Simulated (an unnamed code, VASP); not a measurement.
# BiTeI: VASP beside the unnamed code, part 2 of 3

Aim: how closely do two programs agree when they are given the same cell, functional and k mesh?

VASP 6.6.1 and the unnamed code.

So far: Set-up; the unnamed code: zone-centre phonons, LDA.

In doubt: the program warns that the response may not be converged on this k-mesh, which bears on dielectric and field responses.

**3. VASP: zone-centre phonons, LDA**

Level of this step: LDA; plane waves and PAW (Bi_d, I, Te) (VASP).

The same cell, functional (in two slightly different forms) and mesh now go to VASP, with its own data sets and cutoff.

Lines of VASP's logs that name or quote its potential files are left out.

Contents of INCAR:

```
SYSTEM = BiTeI
PREC = Accurate
ENCUT = 450
EDIFF = 1E-08
NELM = 100
ISMEAR = 0
SIGMA = 0.03
LREAL = .FALSE.
ALGO = Normal
GGA = CA
NBANDS = 20
LORBIT = 11
LWAVE = .FALSE.
LCHARG = .FALSE.
KPAR = 2
IBRION = 8
LEPSILON = .TRUE.
ISIF = 2
```

Contents of POSCAR:

```
BiTeI
1.0
    4.3956872641      0.0000000000      0.0000000000
   -2.1978436321      3.8067768378      0.0000000000
    0.0000000000      0.0000000000      7.2227183500
Bi I Te
1 1 1
Direct
    0.0000000000      0.0000000000      0.9230203955
    0.3333333333      0.6666666667      0.2045117012
    0.6666666667      0.3333333333      0.6917678933
```

Contents of KPOINTS:

```
Automatic mesh
0
Gamma
8 8 4
0 0 0
```

Potentials, in the order of the species: Bi_d, I and Te (LDA family, release 64).

Run with:

```bash
$ mpirun -np 2 vasp_std
```

Log:

```text
[banner, memory and clock lines left out]
running    2 mpi-ranks, on    1 nodes
 distrk:  each k-point on    1 cores,    2 groups
 distr:  one band on    1 cores,    1 groups

 POSCAR found type information on POSCAR BiI Te
 POSCAR found :  3 types and       3 ions
 LDA part: xc-table for (Slater(with rela. corr.)+CA(PZ))
 , standard interpolation
 POSCAR, INCAR and KPOINTS ok, starting setup
 FFT: planning ... GRIDC
 FFT: planning ... GRID_SOFT
 FFT: planning ... GRID
 WAVECAR not read
 entering main loop
       N       E                     dE             d eps       ncg     rms          rms(c)
DAV:   1     0.204105428866E+03    0.20411E+03   -0.10906E+04  1400   0.118E+03
DAV:   2     0.684003552537E+01   -0.19727E+03   -0.19076E+03  1596   0.290E+02
DAV:   3    -0.109392888118E+02   -0.17779E+02   -0.17571E+02  1740   0.976E+01
DAV:   4    -0.115048392888E+02   -0.56555E+00   -0.56509E+00  1852   0.197E+01
DAV:   5    -0.115183311796E+02   -0.13492E-01   -0.13491E-01  1876   0.265E+00    0.475E+00
DAV:   6    -0.113060235311E+02    0.21231E+00   -0.71738E-01  1880   0.472E+00    0.347E+00
DAV:   7    -0.112972133374E+02    0.88102E-02   -0.12056E-01  1644   0.159E+00    0.132E+00
DAV:   8    -0.112959625282E+02    0.12508E-02   -0.10961E-02  1632   0.711E-01    0.388E-01
DAV:   9    -0.112957647339E+02    0.19779E-03   -0.11670E-03  1636   0.222E-01    0.134E-01
DAV:  10    -0.112957628838E+02    0.18502E-05   -0.14397E-04  1760   0.650E-02    0.356E-02
DAV:  11    -0.112957650927E+02   -0.22090E-05   -0.17381E-05  2072   0.237E-02    0.155E-02
DAV:  12    -0.112957653077E+02   -0.21495E-06   -0.11434E-06  1736   0.648E-03    0.222E-03
DAV:  13    -0.112957653133E+02   -0.56075E-08   -0.14275E-07  1780   0.306E-03    0.946E-04
DAV:  14    -0.112957653175E+02   -0.42205E-08   -0.53475E-08  1612   0.144E-03
   1 F= -.11295765E+02 E0= -.11295765E+02  d E =-.299944E-14
 Linear response reoptimize wavefunctions to high precision
DAV:   1    -0.112957653179E+02   -0.38926E-09   -0.69663E-09  1592   0.487E-04
DAV:   2    -0.112957653180E+02   -0.72760E-10   -0.41251E-10   968   0.151E-04
 Linear response G [H, r] |phi>, progress :
  Direction:   1
       N       E                     dE             d eps       ncg     rms
RMM:   1    -0.748673262498E+02   -0.74867E+02    0.10932E+03  1676   0.232E+02
RMM:   2    -0.115821983272E+03   -0.40955E+02   -0.74760E+01  2488   0.475E+01
RMM:   3    -0.116780992001E+03   -0.95901E+00   -0.86209E+00  2735   0.148E+01
RMM:   4    -0.116824441159E+03   -0.43449E-01   -0.81645E-01  2953   0.553E+00
RMM:   5    -0.116802421809E+03    0.22019E-01   -0.13097E-02  2962   0.176E+00
RMM:   6    -0.116815951636E+03   -0.13530E-01   -0.45538E-02  3021   0.754E-01
RMM:   7    -0.116812248158E+03    0.37035E-02    0.82169E-03  3133   0.332E-01
RMM:   8    -0.116813980857E+03   -0.17327E-02   -0.91082E-03  3194   0.159E-01
RMM:   9    -0.116813549240E+03    0.43162E-03   -0.29048E-03  3220   0.679E-02
RMM:  10    -0.116813567672E+03   -0.18433E-04    0.12553E-03  3203   0.292E-02
RMM:  11    -0.116813475304E+03    0.92369E-04    0.12297E-03  3190   0.141E-02
RMM:  12    -0.116813551741E+03   -0.76438E-04   -0.15510E-05  2981   0.699E-03
RMM:  13    -0.116813545676E+03    0.60653E-05   -0.73376E-05  2844   0.372E-03
RMM:  14    -0.116813549568E+03   -0.38920E-05   -0.81406E-06  2741   0.261E-03
RMM:  15    -0.116813548740E+03    0.82757E-06    0.46407E-05  2614   0.204E-03
RMM:  16    -0.116813548451E+03    0.28901E-06    0.31250E-05  2562   0.178E-03
RMM:  17    -0.116813550307E+03   -0.18554E-05    0.60388E-05  2452   0.164E-03
RMM:  18    -0.116813548271E+03    0.20357E-05    0.32007E-05  2353   0.157E-03
RMM:  19    -0.116813548465E+03   -0.19379E-06    0.14756E-05  2267   0.153E-03
RMM:  20    -0.116813547854E+03    0.61037E-06    0.60508E-05  2234   0.152E-03
 Linear response G [H, r] |phi>, progress :
  Direction:   2
       N       E                     dE             d eps       ncg     rms
RMM:   1    -0.752831325636E+02   -0.75283E+02    0.10795E+03  1670   0.231E+02
RMM:   2    -0.114504639912E+03   -0.39222E+02   -0.65643E+01  2471   0.476E+01
RMM:   3    -0.116420716198E+03   -0.19161E+01   -0.97648E+00  2699   0.148E+01
RMM:   4    -0.116320056997E+03    0.10066E+00   -0.94333E-01  2938   0.564E+00
RMM:   5    -0.116311885385E+03    0.81716E-02   -0.24750E-01  2969   0.175E+00
RMM:   6    -0.116293925614E+03    0.17960E-01    0.27843E-02  3038   0.732E-01
RMM:   7    -0.116298281407E+03   -0.43558E-02   -0.10396E-03  3120   0.319E-01
RMM:   8    -0.116298815406E+03   -0.53400E-03   -0.21647E-03  3151   0.158E-01
RMM:   9    -0.116298520254E+03    0.29515E-03    0.21558E-03  3232   0.710E-02
RMM:  10    -0.116298675997E+03   -0.15574E-03   -0.20086E-05  3248   0.326E-02
RMM:  11    -0.116298646210E+03    0.29787E-04   -0.60923E-05  3168   0.162E-02
RMM:  12    -0.116298635114E+03    0.11096E-04    0.17448E-04  2994   0.867E-03
[...]
RMM:  15    -0.197155687480E+01    0.60329E-06    0.16482E-06  1429   0.144E-04    0.116E-05
RMM:  16    -0.197155665907E+01    0.21572E-06   -0.44870E-07  1209   0.105E-04    0.458E-06
 change of polarisation eV/A/(eV/A) component  3 :     0.434    -0.418     3.684
 dielectric tensor                  component  3 :     0.650    -0.626     6.515
 Linear response DOF=           6
 Linear response progress:
[...]
RMM:  12    -0.355830268629E+00   -0.14847E-07   -0.34455E-08  2865   0.205E-04    0.172E-05
RMM:  13    -0.355830202301E+00    0.66328E-07    0.53151E-10  2982   0.114E-04    0.110E-05
RMM:  14    -0.355830199730E+00    0.25708E-08    0.20084E-08  2888   0.629E-05    0.498E-06
 first order change of Fermi-energy   0.82217E-01
 force on displaced ion       1 direction 3 :  -0.000   0.000  -8.279
 Born effective charge ion    1 direction 3 :   0.000   0.000   1.261
 Linear response progress:
  Degree of freedom:   3/  6
       N       E                     dE             d eps       ncg     rms          rms(c)
RMM:   1    -0.819008594782E-01   -0.81901E-01    0.59050E-02 12060   0.104E+00
RMM:   2    -0.814724623565E-01    0.42840E-03   -0.22344E-03  8865   0.254E-01    0.414E-02
RMM:   3    -0.815728268051E-01   -0.10036E-03   -0.31893E-04 10507   0.108E-01    0.340E-02
RMM:   4    -0.816060753264E-01   -0.33249E-04   -0.58140E-05 10855   0.369E-02    0.234E-02
RMM:   5    -0.816346194735E-01   -0.28544E-04   -0.60727E-06 10615   0.122E-02    0.106E-02
RMM:   6    -0.816575161292E-01   -0.22897E-04   -0.79188E-07 10415   0.569E-03    0.170E-03
RMM:   7    -0.816587252679E-01   -0.12091E-05    0.68166E-07 10563   0.182E-03    0.443E-04
RMM:   8    -0.816597633007E-01   -0.10380E-05   -0.21372E-06 11120   0.723E-04    0.175E-04
RMM:   9    -0.816599662848E-01   -0.20298E-06   -0.87270E-07 11167   0.290E-04    0.945E-05
RMM:  10    -0.816599243906E-01    0.41894E-07    0.66709E-07 10649   0.120E-04    0.415E-05
RMM:  11    -0.816597899976E-01    0.13439E-06    0.15370E-07 11380   0.519E-05    0.524E-06
RMM:  12    -0.816598003612E-01   -0.10364E-07    0.39433E-08 11084   0.217E-05    0.400E-06
RMM:  13    -0.816597972835E-01    0.30777E-08    0.21191E-08  9082   0.133E-05    0.840E-07
 first order change of Fermi-energy   0.27243E-04
 force on displaced ion       2 direction 1 :  -1.535  -0.000   0.000
 Born effective charge ion    2 direction 1 :  -2.788   0.000   0.000
 Linear response progress:
  Degree of freedom:   4/  6
       N       E                     dE             d eps       ncg     rms          rms(c)
RMM:   1    -0.994621437092E-01   -0.99462E-01    0.68472E-02  3137   0.106E+00
RMM:   2    -0.991226753058E-01    0.33947E-03   -0.24117E-03  2520   0.249E-01    0.593E-02
RMM:   3    -0.990588051611E-01    0.63870E-04   -0.41990E-04  2801   0.119E-01    0.590E-02
RMM:   4    -0.990651628424E-01   -0.63577E-05   -0.45740E-05  2600   0.366E-02    0.339E-02
RMM:   5    -0.990656372978E-01   -0.47446E-06   -0.15415E-05  2773   0.204E-02    0.782E-03
RMM:   6    -0.990581447430E-01    0.74926E-05   -0.10048E-06  2735   0.538E-03    0.471E-03
RMM:   7    -0.990491991171E-01    0.89456E-05   -0.13303E-07  2601   0.215E-03    0.122E-03
RMM:   8    -0.990508848960E-01   -0.16858E-05   -0.93887E-08  2605   0.799E-04    0.275E-04
RMM:   9    -0.990511265986E-01   -0.24170E-06    0.51006E-07  2658   0.380E-04    0.790E-05
RMM:  10    -0.990511543147E-01   -0.27716E-07    0.99648E-08  3027   0.166E-04    0.434E-05
RMM:  11    -0.990510821089E-01    0.72206E-07   -0.73161E-08  2782   0.706E-05    0.208E-05
RMM:  12    -0.990510911196E-01   -0.90106E-08   -0.10561E-07  2863   0.312E-05    0.657E-06
RMM:  13    -0.990510944056E-01   -0.32860E-08   -0.26634E-08  2887   0.182E-05    0.195E-06
 first order change of Fermi-energy   0.75235E+00
 force on displaced ion       2 direction 3 :  -0.000   0.000  -3.209
 Born effective charge ion    2 direction 3 :   0.000  -0.000  -1.169
 Linear response progress:
  Degree of freedom:   5/  6
       N       E                     dE             d eps       ncg     rms          rms(c)
RMM:   1    -0.485138289798E-01   -0.48514E-01    0.36654E-02 12037   0.913E-01
RMM:   2    -0.477677458583E-01    0.74608E-03   -0.18472E-03  8906   0.235E-01    0.513E-02
RMM:   3    -0.478118073318E-01   -0.44061E-04   -0.25201E-04 10644   0.905E-02    0.434E-02
RMM:   4    -0.478385682437E-01   -0.26761E-04   -0.24176E-05 10864   0.332E-02    0.182E-02
RMM:   5    -0.478631596507E-01   -0.24591E-04   -0.59938E-06 10852   0.156E-02    0.278E-03
RMM:   6    -0.478590599010E-01    0.40997E-05   -0.34169E-07 10441   0.439E-03    0.951E-04
RMM:   7    -0.478577246683E-01    0.13352E-05    0.37632E-07 11196   0.153E-03    0.521E-04
RMM:   8    -0.478570157655E-01    0.70890E-06   -0.20100E-07 10568   0.582E-04    0.731E-05
RMM:   9    -0.478571898141E-01   -0.17405E-06   -0.55780E-08 11224   0.253E-04    0.450E-05
RMM:  10    -0.478572176470E-01   -0.27833E-07    0.12649E-07 11507   0.957E-05    0.851E-06
RMM:  11    -0.478572099292E-01    0.77179E-08    0.40842E-09 11184   0.358E-05    0.304E-06
 first order change of Fermi-energy   0.31206E-04
 force on displaced ion       3 direction 1 :  -3.780  -0.000  -0.000
 Born effective charge ion    3 direction 1 :  -2.722  -0.000  -0.000
 Linear response progress:
  Degree of freedom:   6/  6
       N       E                     dE             d eps       ncg     rms          rms(c)
RMM:   1    -0.614628962411E-01   -0.61463E-01    0.38572E-02  3167   0.947E-01
RMM:   2    -0.603380795176E-01    0.11248E-02   -0.17092E-03  2420   0.200E-01    0.536E-02
RMM:   3    -0.602027901661E-01    0.13529E-03   -0.23542E-04  2784   0.917E-02    0.596E-02
RMM:   4    -0.601681912572E-01    0.34599E-04   -0.20259E-05  2772   0.268E-02    0.419E-02
RMM:   5    -0.601179028658E-01    0.50288E-04   -0.27975E-05  2572   0.250E-02    0.908E-03
RMM:   6    -0.601189562081E-01   -0.10533E-05   -0.13265E-06  2445   0.813E-03    0.635E-03
RMM:   7    -0.601141761223E-01    0.47801E-05   -0.29210E-07  2707   0.409E-03    0.242E-03
RMM:   8    -0.601150483198E-01   -0.87220E-06    0.18640E-07  2601   0.179E-03    0.434E-04
RMM:   9    -0.601148001954E-01    0.24812E-06   -0.14377E-07  2844   0.759E-04    0.327E-04
RMM:  10    -0.601148789371E-01   -0.78742E-07   -0.21376E-07  2975   0.280E-04    0.108E-04
RMM:  11    -0.601149379087E-01   -0.58972E-07   -0.15908E-07  2794   0.105E-04    0.341E-05
RMM:  12    -0.601149504590E-01   -0.12550E-07   -0.23157E-08  2945   0.398E-05    0.804E-06
RMM:  13    -0.601149612775E-01   -0.10819E-07    0.32048E-09  2843   0.201E-05    0.442E-06
RMM:  14    -0.601149711865E-01   -0.99089E-08    0.16282E-08  2628   0.143E-05    0.117E-06
 first order change of Fermi-energy  -0.83448E+00
 force on displaced ion       3 direction 3 :   0.000   0.000  -5.754
 Born effective charge ion    3 direction 3 :   0.000   0.000  -0.091
 Born effective charges drift removed
 Linear response finished
```

(Continued in part 3 of 3.)

[Lines on the potential files, build, host, timing and source positions are cut from VASP's logs without a mark.]

[Logs are printed without paths, hosts, clocks, repeated set-up lines and the standing remarks that a program may print on its own settings, such as how far it seeks lower states.]

[Hosts, paths, dates, database ids (printed as entryN), source tags and the programs' standing remarks are cut or masked in the printed files.]
